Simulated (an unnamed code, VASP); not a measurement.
**TePt: VASP beside the unnamed code**

One calculation is typed for both programs; each brings its own data sets and cutoff. How far apart do they land? The cell comes out of the VASP series on this material, whose earlier steps may have relaxed, scaled or displaced it; both programs get it as it stands.

Program: the unnamed code. Level of theory: plane waves, with VASP 6.6.1 beside it; relaxation of cell and atoms at LDA. Results are calculated unless marked as measured.

### 1. Set-up

Symmetry: R-3m, No. 166, trigonal system. The conventional cell has a = 3.933 Å, b = 3.933 Å, c = 19.748 Å, α = 90.00°, β = 90.00°, γ = 120.00°. Nearest to Pt lie 3 Te at 2.58 Å and 3 Pt at 2.69 Å. Te has 3 Pt at 2.58 Å nearest. Farther neighbours and most contacts between anions are not listed.

Structure file:

```cif
data_structure
_symmetry_space_group_name_H-M 'R-3m:H'
_symmetry_Int_Tables_number 166
_cell_length_a 3.9325
_cell_length_b 3.9325
_cell_length_c 19.7475
_cell_angle_alpha 90.000
_cell_angle_beta 90.000
_cell_angle_gamma 120.000
_cell_volume 264.48
loop_
_atom_site_label
_atom_site_type_symbol
_atom_site_symmetry_multiplicity
_atom_site_Wyckoff_symbol
_atom_site_fract_x
_atom_site_fract_y
_atom_site_fract_z
_atom_site_occupancy
Pt1 Pt 6 c 0.33333 0.66667 0.29664 1
Te1 Te 6 c 0.66667 0.33333 0.23427 1
```

### 2. VASP: relaxation of cell and atoms, LDA

The relaxed volume is the usual yardstick between codes: its relative difference is about their pressure difference at one cell divided by the bulk modulus.

Lines of VASP's logs that name or quote its potential files are left out.

INCAR

```
SYSTEM = TePt
PREC = Accurate
ENCUT = 450
EDIFF = 1E-06
NELM = 100
ISMEAR = 1
SIGMA = 0.15
LREAL = .FALSE.
ALGO = Normal
GGA = CA
NBANDS = 22
LORBIT = 11
LWAVE = .FALSE.
LCHARG = .FALSE.
KPAR = 4
IBRION = 2
NSW = 50
ISIF = 3
EDIFFG = -0.004
```

POSCAR

```
TePt
1.0
    1.9662686583      1.1352257391      6.5825037865
   -1.9662686583      1.1352257391      6.5825037865
    0.0000000000     -2.2704514783      6.5825037865
Pt Te
2 2
Direct
    0.6299703893      0.6299703893      0.6299703893
    0.3700296107      0.3700296107      0.3700296107
    0.9009388043      0.9009388043      0.9009388043
    0.0990611957      0.0990611957      0.0990611957
```

KPOINTS

```
Automatic mesh
0
Gamma
10 10 10
0 0 0
```

PAW data sets: Pt and Te (LDA family, release 64).

Launch:

```
mpirun -np 4 vasp_std
```

Numbers of over 12 decimals in the logs are rounded to 6 here.

What it wrote:

```text
[banner, memory and clock lines left out]
running    4 mpi-ranks, on    1 nodes
 distrk:  each k-point on    1 cores,    4 groups
 distr:  one band on    1 cores,    1 groups

 POSCAR found type information on POSCAR PtTe
 POSCAR found :  2 types and       4 ions
 LDA part: xc-table for (Slater(with rela. corr.)+CA(PZ))
 , standard interpolation
 POSCAR, INCAR and KPOINTS ok, starting setup
 FFT: planning ... GRIDC
 FFT: planning ... GRID_SOFT
 FFT: planning ... GRID
 WAVECAR not read
 entering main loop
       N       E                     dE             d eps       ncg     rms          rms(c)
DAV:   1     0.155159299021E+03    0.15516E+03   -0.13085E+04  5104   0.115E+03
DAV:   2    -0.175159836193E+02   -0.17268E+03   -0.16088E+03  6122   0.228E+02
DAV:   3    -0.246799431285E+02   -0.71640E+01   -0.70062E+01  6134   0.464E+01
DAV:   4    -0.247847567559E+02   -0.10481E+00   -0.10473E+00  6242   0.628E+00
DAV:   5    -0.247865513517E+02   -0.17946E-02   -0.17944E-02  6184   0.779E-01    0.170E+01
DAV:   6    -0.241911385890E+02    0.59541E+00   -0.16942E+00  5668   0.107E+01    0.951E+00
DAV:   7    -0.240719818809E+02    0.11916E+00   -0.37513E-01  5308   0.527E+00    0.297E+00
DAV:   8    -0.240284548917E+02    0.43527E-01   -0.12711E-01  5482   0.310E+00    0.110E+00
DAV:   9    -0.240278827140E+02    0.57218E-03   -0.14026E-02  6024   0.714E-01    0.419E-01
DAV:  10    -0.240272289031E+02    0.65381E-03   -0.33289E-03  5764   0.410E-01    0.105E-01
DAV:  11    -0.240271979493E+02    0.30954E-04   -0.14273E-04  5960   0.767E-02    0.442E-02
DAV:  12    -0.240271942928E+02    0.36565E-05   -0.18125E-05  5968   0.313E-02    0.351E-02
DAV:  13    -0.240271930520E+02    0.12408E-05   -0.22795E-06  4154   0.112E-02    0.109E-02
DAV:  14    -0.240271928147E+02    0.23727E-06   -0.10141E-06  3068   0.659E-03
   1 F= -.24027193E+02 E0= -.24026914E+02  d E =-.240272E+02
 curvature:   0.00 expect dE= 0.000E+00 dE for cont linesearch  0.000E+00
 trial: gam= 0.00000 g(F)=  0.155E-05 g(S)=  0.149E-04 ort = 0.000E+00 (trialstep = 0.100E+01)
 search vector abs. value=  0.164E-04
 bond charge predicted
       N       E                     dE             d eps       ncg     rms          rms(c)
DAV:   1    -0.240273000802E+02   -0.10703E-03   -0.23693E-03  5524   0.373E-01    0.727E-02
DAV:   2    -0.240272006782E+02    0.99402E-04   -0.43166E-04  5452   0.188E-01    0.354E-02
DAV:   3    -0.240271859705E+02    0.14708E-04   -0.33523E-05  5392   0.516E-02    0.188E-02
DAV:   4    -0.240271837340E+02    0.22365E-05   -0.73362E-06  5782   0.129E-02    0.892E-03
DAV:   5    -0.240271831588E+02    0.57517E-06   -0.16099E-06  2984   0.876E-03
   2 F= -.24027183E+02 E0= -.24026906E+02  d E =0.965591E-05
 trial-energy change:    0.000010  1 .order    0.000009   -0.000016    0.000034
 step:   0.3266(harm=  0.3266)  dis= 0.00006  next Energy=   -24.027195 (dE=-0.268E-05)
 bond charge predicted
       N       E                     dE             d eps       ncg     rms          rms(c)
DAV:   1    -0.240272481927E+02   -0.64459E-04   -0.10767E-03  5518   0.250E-01    0.492E-02
DAV:   2    -0.240272030410E+02    0.45152E-04   -0.19545E-04  5422   0.126E-01    0.226E-02
DAV:   3    -0.240271962639E+02    0.67771E-05   -0.15121E-05  5350   0.348E-02    0.136E-02
DAV:   4    -0.240271952193E+02    0.10446E-05   -0.32828E-06  5518   0.870E-03    0.651E-03
DAV:   5    -0.240271949190E+02    0.30026E-06   -0.77787E-07  2738   0.614E-03
   3 F= -.24027195E+02 E0= -.24026917E+02  d E =-.210430E-05
 curvature:  -0.16 expect dE=-0.171E-06 dE for cont linesearch -0.677E-08
 trial: gam= 0.11403 g(F)=  0.557E-07 g(S)=  0.990E-06 ort =-0.825E-06 (trialstep = 0.865E+00)
 search vector abs. value=  0.107E-05
 reached required accuracy - stopping structural energy minimisation
```

From OUTCAR (step 2):

```text
ion  position               nearest neighbor table
   1  0.630  0.630  0.630-   3 2.58   3 2.58   3 2.58   2 2.69   2 2.69   2 2.69   4 3.51   4 3.51
                             4 3.51
   2  0.370  0.370  0.370-   4 2.58   4 2.58   4 2.58   1 2.69   1 2.69   1 2.69   3 3.51   3 3.51
                             3 3.51
   3  0.901  0.901  0.901-   1 2.58   1 2.58   1 2.58   4 3.50   4 3.50   4 3.50   2 3.51   2 3.51
                             2 3.51
   4  0.099  0.099  0.099-   2 2.58   2 2.58   2 2.58   3 3.50   3 3.50   3 3.50   1 3.51   1 3.51
                             1 3.51

  LATTYP: Found a trigonal (rhomboedric) cell.
 ALAT       =     6.9630672849
 COS(alpha) =     0.8405169526

 Subroutine GETGRP returns: Found 12 space group operations
 (whereof 12 operations were pure point group operations)

The static configuration has the point symmetry D_3d.

 Found    116 irreducible k-points:

   k-points           NKPTS =    116   k-points in BZ     NKDIM =    116   number of bands    NBANDS=     22

   dimension x,y,z NGX =    48 NGY =   48 NGZ =   48
   dimension x,y,z NGXF=    96 NGYF=   96 NGZF=   96

   ENCUT  =  450.0 eV  33.07 Ry    5.75 a.u.  12.04 12.04 12.04*2*pi/ulx,y,z

   NELECT =      32.0000    total number of electrons

 k-points in reciprocal lattice and weights: Automatic mesh
   0.00000000  0.00000000  0.00000000       0.001
   0.10000000  0.00000000  0.00000000       0.006
   0.20000000  0.00000000  0.00000000       0.006
   0.30000000  0.00000000  0.00000000       0.006
   0.40000000  0.00000000 -0.00000000       0.006
   0.50000000  0.00000000 -0.00000000       0.003
   0.10000000  0.10000000  0.00000000       0.006
   0.20000000  0.10000000  0.00000000       0.012
   0.30000000  0.10000000 -0.00000000       0.012
[...]
-0.40000000  0.50000000  0.40000000       0.006
   0.50000000  0.50000000  0.50000000       0.001

 average (electrostatic) potential at core
       1 -65.4383       2 -65.4383       3 -87.0341       4 -87.0341

 E-fermi :   8.6979

 k-point     1 :       0.0000    0.0000    0.0000
  band No.  band energies     occupation
    ...
      9       5.5892      2.00000
     10       5.5892      2.00000
     11       6.7241      2.00000
     12       6.7241      2.00000
     13       6.9497      2.00000
     14       9.3287     -0.00000
     15       9.3287     -0.00000
     16       9.6434     -0.00000
     17       9.9497     -0.00000
     18      11.6265     -0.00000
    ...

 k-point     2 :       0.1000    0.0000    0.0000
  band No.  band energies     occupation
    ...
     10       5.4255      2.00000
     11       6.7072      2.00000
     12       6.7418      2.00000
     13       7.0075      2.00000
     14       8.3496      2.00494
     15       9.2767     -0.00000
     16       9.9212     -0.00000
     17      10.6137     -0.00000
     18      10.8769     -0.00000
     19      11.3368     -0.00000
    ...

 k-point     3 :       0.2000    0.0000    0.0000
  band No.  band energies     occupation
    ...
     10       5.0794      2.00000
     11       6.5807      2.00000
     12       6.6606      2.00000
     13       6.9445      2.00000
     14       7.3630      2.00000
     15       8.8999     -0.06704
     16       9.1501     -0.00017
     17      10.1275     -0.00000
     18      10.6954     -0.00000
     19      11.7461      0.00000
    ...

  Total       -0.0004289     -0.0004289     -0.0090406      0.0000000      0.0000000     -0.0000000
  in kB       -0.0077938     -0.0077938     -0.1642655      0.0000000      0.0000000     -0.0000000
  external PRESSURE =      -0.0599510 kB  Pullay stress =       0.0000000 kB

  energy-cutoff  :      450.00
  volume of cell :       88.18
      direct lattice vectors                 reciprocal lattice vectors
     1.966456414  1.135334140  6.582698413     0.254264471  0.146799661  0.050637795
    -1.966456414  1.135334140  6.582698413    -0.254264471  0.146799661  0.050637795
    -0.000000000 -2.270668279  6.582698413     0.000000000 -0.293599322  0.050637795

 POSITION                                       TOTAL-FORCE (eV/Angst)
 -----------------------------------------------------------------------------------
     -0.00000     -0.00000     12.44073        -0.000000     -0.000000      0.000518
     -0.00000     -0.00000      7.30737         0.000000      0.000000     -0.000518
     -0.00000     -0.00000     17.79176         0.000000      0.000000     -0.000556
     -0.00000     -0.00000      1.95633        -0.000000     -0.000000      0.000556
 -----------------------------------------------------------------------------------
    total drift:                               -0.000000     -0.000000      0.000000

  FREE ENERGIE OF THE ION-ELECTRON SYSTEM (eV)
  ---------------------------------------------------
  free  energy   TOTEN  =       -24.0271949190 eV

  energy  without entropy=      -24.0263605206  energy(sigma->0) =      -24.02691679

 reached required accuracy - stopping structural energy minimisation

 total charge
# of ion       s       p       d       tot
------------------------------------------
    1        0.699   0.610   8.164   9.472
    2        0.699   0.610   8.164   9.472
    3        1.398   1.865   0.098   3.362
    4        1.398   1.865   0.098   3.362
--------------------------------------------------
tot          4.194   4.950  16.525  25.669

[... 3 further parts left out ...]
```

CONTCAR:

```
TePt
   1.00000000000000
     1.9664564135491580    1.1353341396436289    6.5826984126003056
    -1.9664564135491580    1.1353341396436289    6.5826984126003056
    -0.0000000000000000   -2.2706682793872703    6.5826984126003056
  Pt              Te
     2     2
Direct
     0.6299709043731735    0.6299709043731735    0.6299709043731735
     0.3700290956268265    0.3700290956268265    0.3700290956268265
     0.9009356455592716    0.9009356455592716    0.9009356455592716
     0.0990643544407284    0.0990643544407284    0.0990643544407284
```

The run keeps the 12 symmetry operations of its start, so it cannot find a distortion of lower symmetry.

[end of part 1 of 2]

[Lines on the potential files, build, host, timing and source positions are cut from VASP's logs without a mark.]

[Logs are printed without paths, hosts, clocks, repeated set-up lines and the standing remarks that a program may print on its own settings, such as how far it seeks lower states.]

[Hosts, paths, dates, database ids (printed as entryN), source tags and the programs' standing remarks are cut or masked in the printed files.]
